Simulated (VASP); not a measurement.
# HfTiMo4 (F-43m) in VASP: a series of runs

HfTiMo4 is run at these levels: PBEsol; tasks: single point.

All numbers are computed with VASP 6.6.1; they aren't measurements. Logs are shortened: lines on timing, memory, paths and dates and some standing lists are left out, and cuts for length are marked.

### Step 1. The cell of the first run

It takes space group F-43m (No. 216, cubic). The conventional cell has a = 7.446 Å, b = 7.446 Å, c = 7.446 Å, α = 90.00°, β = 90.00°, γ = 90.00°. Within 4.1 Å of Hf (site symmetry -43m) lie 12 Mo at 3.09 Å and 4 Ti at 3.22 Å. Ti (site symmetry -43m) has 12 Mo at 3.09 Å and 4 Hf at 3.22 Å within 4.1 Å. Mo (site symmetry 3m) has 6 Mo at 2.63 Å and 3 Ti at 3.09 Å and 3 Hf at 3.09 Å within 3.5 Å.

### Step 2. Single point, PBEsol

File INCAR:

```
PREC = Accurate
ENCUT = 500
EDIFF = 1E-6
ISMEAR = -1
SIGMA = 0.1
LREAL = False
LASPH = True
NELM = 120
ALGO = Normal
ISIF = 2
LWAVE = False
LCHARG = False
GGA = PS
NBANDS = 48
GGA_COMPAT = False
```

File KPOINTS:

```
regular mesh
0
Gamma
  5 5 5
```

File POSCAR:

```
HfTiMo4
1.0
    0.0000000000      3.7232208620      3.7232208620
    3.7232208620      0.0000000000      3.7232208620
    3.7232208620      3.7232208620      0.0000000000
Hf Ti Mo
1 1 4
Direct
    0.7500000000      0.7500000000      0.7500000000
    0.0000000000      0.0000000000      0.0000000000
    0.3749120000      0.3749120000      0.3749120000
    0.8752640000      0.3749120000      0.3749120000
    0.3749120000      0.3749120000      0.8752640000
    0.3749120000      0.8752640000      0.3749120000
```

Potentials or basis: VASP PAW PBE potentials, release 64 (Hf_pv, Ti_sv, Mo_sv).

Command:

```bash
$ cat potpaw_PBE.64/Hf_pv/POTCAR potpaw_PBE.64/Ti_sv/POTCAR potpaw_PBE.64/Mo_sv/POTCAR > POTCAR
$ mpirun -np 1 vasp_std > vasp.out
```

OUTCAR:

```text
PREC = Accurate
   ENCUT = 500
   EDIFF = 1E-6
   ISMEAR = -1
   LREAL = False
   LASPH = True
   NELM = 120
   ISIF = 2
   GGA = PS

 ion  position               nearest neighbor table
   1  0.750  0.750  0.750-   4 3.09   5 3.09   6 3.09   3 3.09   3 3.09   3 3.09   6 3.09   4 3.09
                             6 3.09   5 3.09   4 3.09   5 3.09   2 3.22   2 3.22   2 3.22   2 3.22
   2  0.000  0.000  0.000-   4 3.09   6 3.09   4 3.09   5 3.09   5 3.09   6 3.09   3 3.09   3 3.09
                             3 3.09   4 3.09   5 3.09   6 3.09   1 3.22   1 3.22   1 3.22   1 3.22
   3  0.375  0.375  0.375-   4 2.63   5 2.63   6 2.63   4 2.63   6 2.63   5 2.63   2 3.09   2 3.09
                             2 3.09   1 3.09   1 3.09   1 3.09
   4  0.875  0.375  0.375-   3 2.63   5 2.63   6 2.63   6 2.63   5 2.63   3 2.63   2 3.09   2 3.09
                             2 3.09   1 3.09   1 3.09   1 3.09
   5  0.375  0.375  0.875-   3 2.63   4 2.63   6 2.63   6 2.63   4 2.63   3 2.63   2 3.09   2 3.09
                             2 3.09   1 3.09   1 3.09   1 3.09
   6  0.375  0.875  0.375-   3 2.63   4 2.63   5 2.63   4 2.63   5 2.63   3 2.63   2 3.09   2 3.09
                             2 3.09   1 3.09   1 3.09   1 3.09

  LATTYP: Found a face centered cubic cell.
 ALAT       =     7.4464417240

  Lattice vectors:

 A1 = (   0.0000000000,   3.7232208620,   3.7232208620)
 A2 = (   3.7232208620,   0.0000000000,   3.7232208620)
 A3 = (   3.7232208620,   3.7232208620,   0.0000000000)

Analysis of symmetry for initial positions (statically):
=====================================================================
 Subroutine PRICEL returns:
 Original cell was already a primitive cell.

 Routine SETGRP: Setting up the symmetry group for a
 face centered cubic supercell.

 Subroutine GETGRP returns: Found 24 space group operations
 (whereof 24 operations were pure point group operations)
 out of a pool of 48 trial point group operations.

The static configuration has the point symmetry T_d .

Analysis of symmetry for dynamics (positions and initial velocities):
=====================================================================
 Subroutine PRICEL returns:
 Original cell was already a primitive cell.

 Routine SETGRP: Setting up the symmetry group for a
 face centered cubic supercell.

 Subroutine GETGRP returns: Found 24 space group operations
 (whereof 24 operations were pure point group operations)
 out of a pool of 48 trial point group operations.

The dynamic configuration has the point symmetry T_d .

 Subroutine INISYM returns: Found 24 space group operations
 (whereof 24 operations are pure point group operations),
 and found     1 'primitive' translations

----------------------------------------------------------------------------------------

                                     Primitive cell

  volume of cell :     103.2254

  direct lattice vectors                    reciprocal lattice vectors
     0.000000000  3.723220862  3.723220862    -0.134292329  0.134292329  0.134292329
     3.723220862  0.000000000  3.723220862     0.134292329 -0.134292329  0.134292329
     3.723220862  3.723220862  0.000000000     0.134292329  0.134292329 -0.134292329

  length of vectors
     5.265429439  5.265429439  5.265429439     0.232601136  0.232601136  0.232601136

  position of ions in fractional coordinates (direct lattice)
     0.750000000  0.750000000  0.750000000
     0.000000000  0.000000000  0.000000000
     0.374912000  0.374912000  0.374912000
     0.875264000  0.374912000  0.374912000
     0.374912000  0.374912000  0.875264000
     0.374912000  0.875264000  0.374912000

  ion indices of the primitive-cell ions
   primitive index   ion index
                 1           1
                 2           2
                 3           3
                 4           4
                 5           5
                 6           6

----------------------------------------------------------------------------------------

 KPOINTS: regular mesh

Automatic generation of k-mesh.
 Grid dimensions read from file:
 generate k-points for:    5    5    5

 Generating k-lattice:

  Cartesian coordinates                     Fractional coordinates (reciprocal lattice)
    -0.026858466  0.026858466  0.026858466     0.200000000  0.000000000  0.000000000
     0.026858466 -0.026858466  0.026858466     0.000000000  0.200000000  0.000000000
     0.026858466  0.026858466 -0.026858466     0.000000000  0.000000000  0.200000000

  Length of vectors
     0.046520227  0.046520227  0.046520227

  Shift w.r.t. Gamma in fractional coordinates (k-lattice)
     0.000000000  0.000000000  0.000000000

 Subroutine IBZKPT returns following result:
 ===========================================

 Found     10 irreducible k-points:

 Following reciprocal coordinates:
            Coordinates               Weight
  0.000000  0.000000  0.000000      1.000000
  0.200000  0.000000  0.000000      8.000000
  0.400000  0.000000  0.000000      8.000000
  0.200000  0.200000  0.000000      6.000000
  0.400000  0.200000  0.000000     24.000000
 -0.400000  0.200000  0.000000     24.000000
 -0.200000  0.200000  0.000000     12.000000
  0.400000  0.400000  0.000000      6.000000
 -0.400000  0.400000  0.000000     12.000000
 -0.400000  0.400000  0.200000     24.000000
   k-points           NKPTS =     10   k-points in BZ     NKDIM =     10   number of bands    NBANDS=     48
   number of dos      NEDOS =    301   number of ions     NIONS =      6
   total plane-waves  NPLWV =  64000
   dimension x,y,z NGX =    40 NGY =   40 NGZ =   40
   dimension x,y,z NGXF=    80 NGYF=   80 NGZF=   80
   ions per type =               1   1   4
   NGX,Y,Z   is equivalent  to a cutoff of  12.63, 12.63, 12.63 a.u.
   NGXF,Y,Z  is equivalent  to a cutoff of  25.26, 25.26, 25.26 a.u.
 SYSTEM =  unknown system
   PREC   = accura    normal or accurate (medium, high low for compatibility)
   ISTART =      0    job   : 0-new  1-cont  2-samecut
   ICHARG =      2    charge: 1-file 2-atom 10-const
   ISPIN  =      1    spin polarized calculation?
   LNONCOLLINEAR =      F non collinear calculations
   LSORBIT =      F    spin-orbit coupling
   LASPH  =      T    aspherical Exc in radial PAW
   ENCUT  =  500.0 eV  36.75 Ry    6.06 a.u.   9.60  9.60  9.60*2*pi/ulx,y,z
   NELM   =    120;   NELMIN=  2; NELMDL= -5     # of ELM steps
   EDIFF  = 0.1E-05   stopping-criterion for ELM
   LREAL  =      F    real-space projection
   EDIFFG = 0.1E-04   stopping-criterion for IOM
   NSW    =      0    number of steps for IOM
   IBRION =     -1    ionic relax: 0-MD 1-quasi-New 2-CG
   NFREE  =      0    steps in history (QN), initial steepest desc. (CG)
   ISIF   =      2    stress and relaxation
   ISYM   =      2    0-nonsym 1-usesym 2-fastsym
   POTIM  = 0.5000    time-step for ionic-motion
   TEBEG  =    0.0;   TEEND  =   0.0 temperature during run
   PSTRESS=    0.0 pullay stress
   NELECT =      78.0000    total number of electrons
   NUPDOWN=      -1.0000    fix difference up-down
   EMIN   =  10.00;   EMAX   =-10.00  energy-range for DOS
   EFERMI =   0.00;   METHOD = LEGACY
   ISMEAR =    -1;   SIGMA  =   0.10  broadening in eV -4-tet -1-fermi 0-gaus
   EFERMI_NEDOS =   21; number of points for ismear=-14 and -15
   IALGO  =     38    algorithm
   IMIX   =      4    mixing-type and parameters
     AMIX     =   0.40;   BMIX     =  1.00
     AMIX_MAG =   1.60;   BMIX_MAG =  1.00
  volume/ion in A,a.u.               =      17.20       116.10
  Fermi-wavevector in a.u.,A,eV,Ry     =   1.491114  2.817797 30.251486  2.223422
  Thomas-Fermi vector in A             =   2.603810
   LORBIT       =      0    0 simple, 1 ext, 2 COOP (PROOUT), +10 PAW based schemes
   GGA     = PS    functional components
   LHFCALC =     F    Hartree Fock is set to
   AEXX    =    0.0000 exact exchange contribution
   IVDW    =     0    specifies the selected vdW correction
   LEPSILON=     F    determine dielectric tensor
   LRPA    =     F    only Hartree local field effects (RPA)
 non-spin polarized calculation
  energy-cutoff  :      500.00
  volume of cell :      103.23
 maximum number of plane-waves:      2685
 NGX is ok and might be reduce to    40
   NGX = 19   NGY = 19   NGZ = 19

 number of electron      78.0000013 magnetization

 Free energy of the ion-electron system (eV)
  ---------------------------------------------------
  ext. energy  EPLUGINS =         0.00000000
  ---------------------------------------------------
  free energy    TOTEN  =       -66.40459356 eV

  energy without entropy =      -66.28505303  energy(sigma->0) =      -66.34482329

 E-fermi :   9.5449     XC(G=0): -12.6726

 val. band max:        9.4424974202   @ k =   0.2000   0.0000   0.0000
 cond. band min:       9.5480485891   @ k =   0.4000   0.2000   0.0000
 fundamental gap:      0.1055511689
 Fermi energy:         9.5448925111

 k-point     1 :       0.0000    0.0000    0.0000
  band No.  band energies     occupation
      1     -51.1451      2.00000
      2     -50.8016      2.00000
      3     -50.8016      2.00000
      4     -50.8016      2.00000
      5     -47.2044      2.00000
      6     -26.5230      2.00000
[... 40 lines left out ...]
     47      12.6567      0.00000
     48      12.6615      0.00000

 k-point     2 :       0.2000    0.0000    0.0000
  band No.  band energies     occupation
      1     -51.1219      2.00000
      2     -50.8263      2.00000
      3     -50.8016      2.00000
      4     -50.8016      2.00000
      5     -47.2045      2.00000
      6     -26.4099      2.00000
[... 40 lines left out ...]
     47      11.6358      0.00000
     48      12.4914      0.00000

 k-point     3 :       0.4000    0.0000    0.0000
  band No.  band energies     occupation
      1     -51.0725      2.00000
      2     -50.8782      2.00000
      3     -50.8018      2.00000
      4     -50.8018      2.00000
      5     -47.2046      2.00000
      6     -26.2044      2.00000
[... 346 lines left out ...]
     47      11.9439      0.00000
     48      11.9590      0.00000

 k-point    10 :      -0.4000    0.4000    0.2000
  band No.  band energies     occupation
      1     -51.0188      2.00000
      2     -50.9330      2.00000
      3     -50.8021      2.00000
      4     -50.8020      2.00000
      5     -47.2047      2.00000
      6     -25.9374      2.00000
[... 40 lines left out ...]
     47      11.8948      0.00000
     48      12.1139      0.00000

------------------------ aborting loop because EDIFF is reached ----------------------------------------

  FORCE on cell =-STRESS in cart. coord.  units (eV):
  Direction    XX          YY          ZZ          XY          YZ          ZX
  --------------------------------------------------------------------------------------
  -------------------------------------------------------------------------------------
  Total       -1.4563659     -1.4563659     -1.4563659      0.0000000      0.0000000      0.0000000
  in kB      -22.6044890    -22.6044890    -22.6044890      0.0000000      0.0000000      0.0000000
  external PRESSURE =     -22.6044890 kB  Pullay stress =       0.0000000 kB

 VOLUME and BASIS-vectors are now :
 -----------------------------------------------------------------------------
  energy-cutoff  :      500.00
  volume of cell :      103.23
      direct lattice vectors                 reciprocal lattice vectors
     0.000000000  3.723220862  3.723220862    -0.134292329  0.134292329  0.134292329
     3.723220862  0.000000000  3.723220862     0.134292329 -0.134292329  0.134292329
     3.723220862  3.723220862  0.000000000     0.134292329  0.134292329 -0.134292329

 POSITION                                       TOTAL-FORCE (eV/Angst)
 -----------------------------------------------------------------------------------
      5.58483      5.58483      5.58483         0.000000      0.000000      0.000000
      0.00000      0.00000      0.00000         0.000000      0.000000      0.000000
      2.79176      2.79176      2.79176        -0.002934     -0.002934     -0.002934
      2.79176      4.65468      4.65468        -0.002934      0.002934      0.002934
      4.65468      4.65468      2.79176         0.002934      0.002934     -0.002934
      4.65468      2.79176      4.65468         0.002934     -0.002934      0.002934
 -----------------------------------------------------------------------------------
    total drift:                               -0.000000     -0.000000     -0.000000

  FREE ENERGIE OF THE ION-ELECTRON SYSTEM (eV)
  ---------------------------------------------------
  free  energy   TOTEN  =       -66.4045935571 eV

  energy  without entropy=      -66.2850530250  energy(sigma->0) =      -66.34482329
```

It took 2.5 min on 1 thread of Intel Xeon 8259CL, shared host; peak memory 0.26 GiB.

Results:

```yaml
Free_energy: -66.4046 eV
Pressure: -2.3 GPa
Largest_force: 0.005 eV/Å
Band_gap_on_the_k_mesh: zero (bands 39 and 40 overlap by 1.15 eV)
```

Forces on the atoms (eV/Å):
```
Hf   0.000  0.000  0.000
Ti   0.000  0.000  0.000
Mo  -0.003 -0.003 -0.003
Mo  -0.003  0.003  0.003
Mo   0.003  0.003 -0.003
Mo   0.003 -0.003  0.003
```

Caveat: the PAW data sets were made with another functional, which shifts forces and pressure a little; spin-orbit coupling is left out, which moves the levels of the heavy elements.

### Step 3. Single point, PBEsol

This run uses another cell than the first one, of 17.68 Å³/atom.

File INCAR:

```
PREC = Accurate
ENCUT = 500
EDIFF = 1E-6
ISMEAR = -1
SIGMA = 0.1
LREAL = F
LASPH = T
NELM = 120
ALGO = Normal
ISIF = 2
LWAVE = F
LCHARG = T
GGA = PS
LELF = T
LVHAR = T
NBANDS = 48
GGA_COMPAT = F
```

File KPOINTS:

```
Automatic mesh
0
Gamma
  5 5 5
```

Edit POSCAR of step 2 so:

```diff
@@ -2,5 +2,5 @@
 1.0
-    0.0000000000      3.7232208620      3.7232208620
-    3.7232208620      0.0000000000      3.7232208620
-    3.7232208620      3.7232208620      0.0000000000
+    0.0000000000      3.7569170000      3.7569170000
+    3.7569170000      0.0000000000      3.7569170000
+    3.7569170000      3.7569170000      0.0000000000
 Hf Ti Mo
```

Potentials or basis: VASP PAW PBE potentials, release 64 (Hf_pv, Ti_sv, Mo_sv).

Command:

```bash
$ cat potpaw_PBE.64/Hf_pv/POTCAR potpaw_PBE.64/Ti_sv/POTCAR potpaw_PBE.64/Mo_sv/POTCAR > POTCAR
$ mpirun -np 1 vasp_std > vasp.out
```

Wall time 3.1 min (1 thread of Intel Xeon 8259CL, shared host); peak memory 0.26 GiB.

It converged, with:

- Free energy: -66.3198 eV
- Pressure: -7.4 GPa
- Band gap on the k mesh: zero (bands 39 and 40 overlap by 1.12 eV)

Levels at points of the mesh, in eV from the Fermi level:
| k point | band 37 | band 38 | band 39 | band 40 | band 41 | band 42 |
| --- | --- | --- | --- | --- | --- | --- |
| (0.00, 0.00, 0.00) | 0.28 | 0.28 | 0.82 | 0.82 | 0.82 | 1.30 |

Caveat: the cell stands under tension; the PAW data sets were made with another functional, which shifts forces and pressure a little; spin-orbit coupling is left out, which moves the levels of the heavy elements.
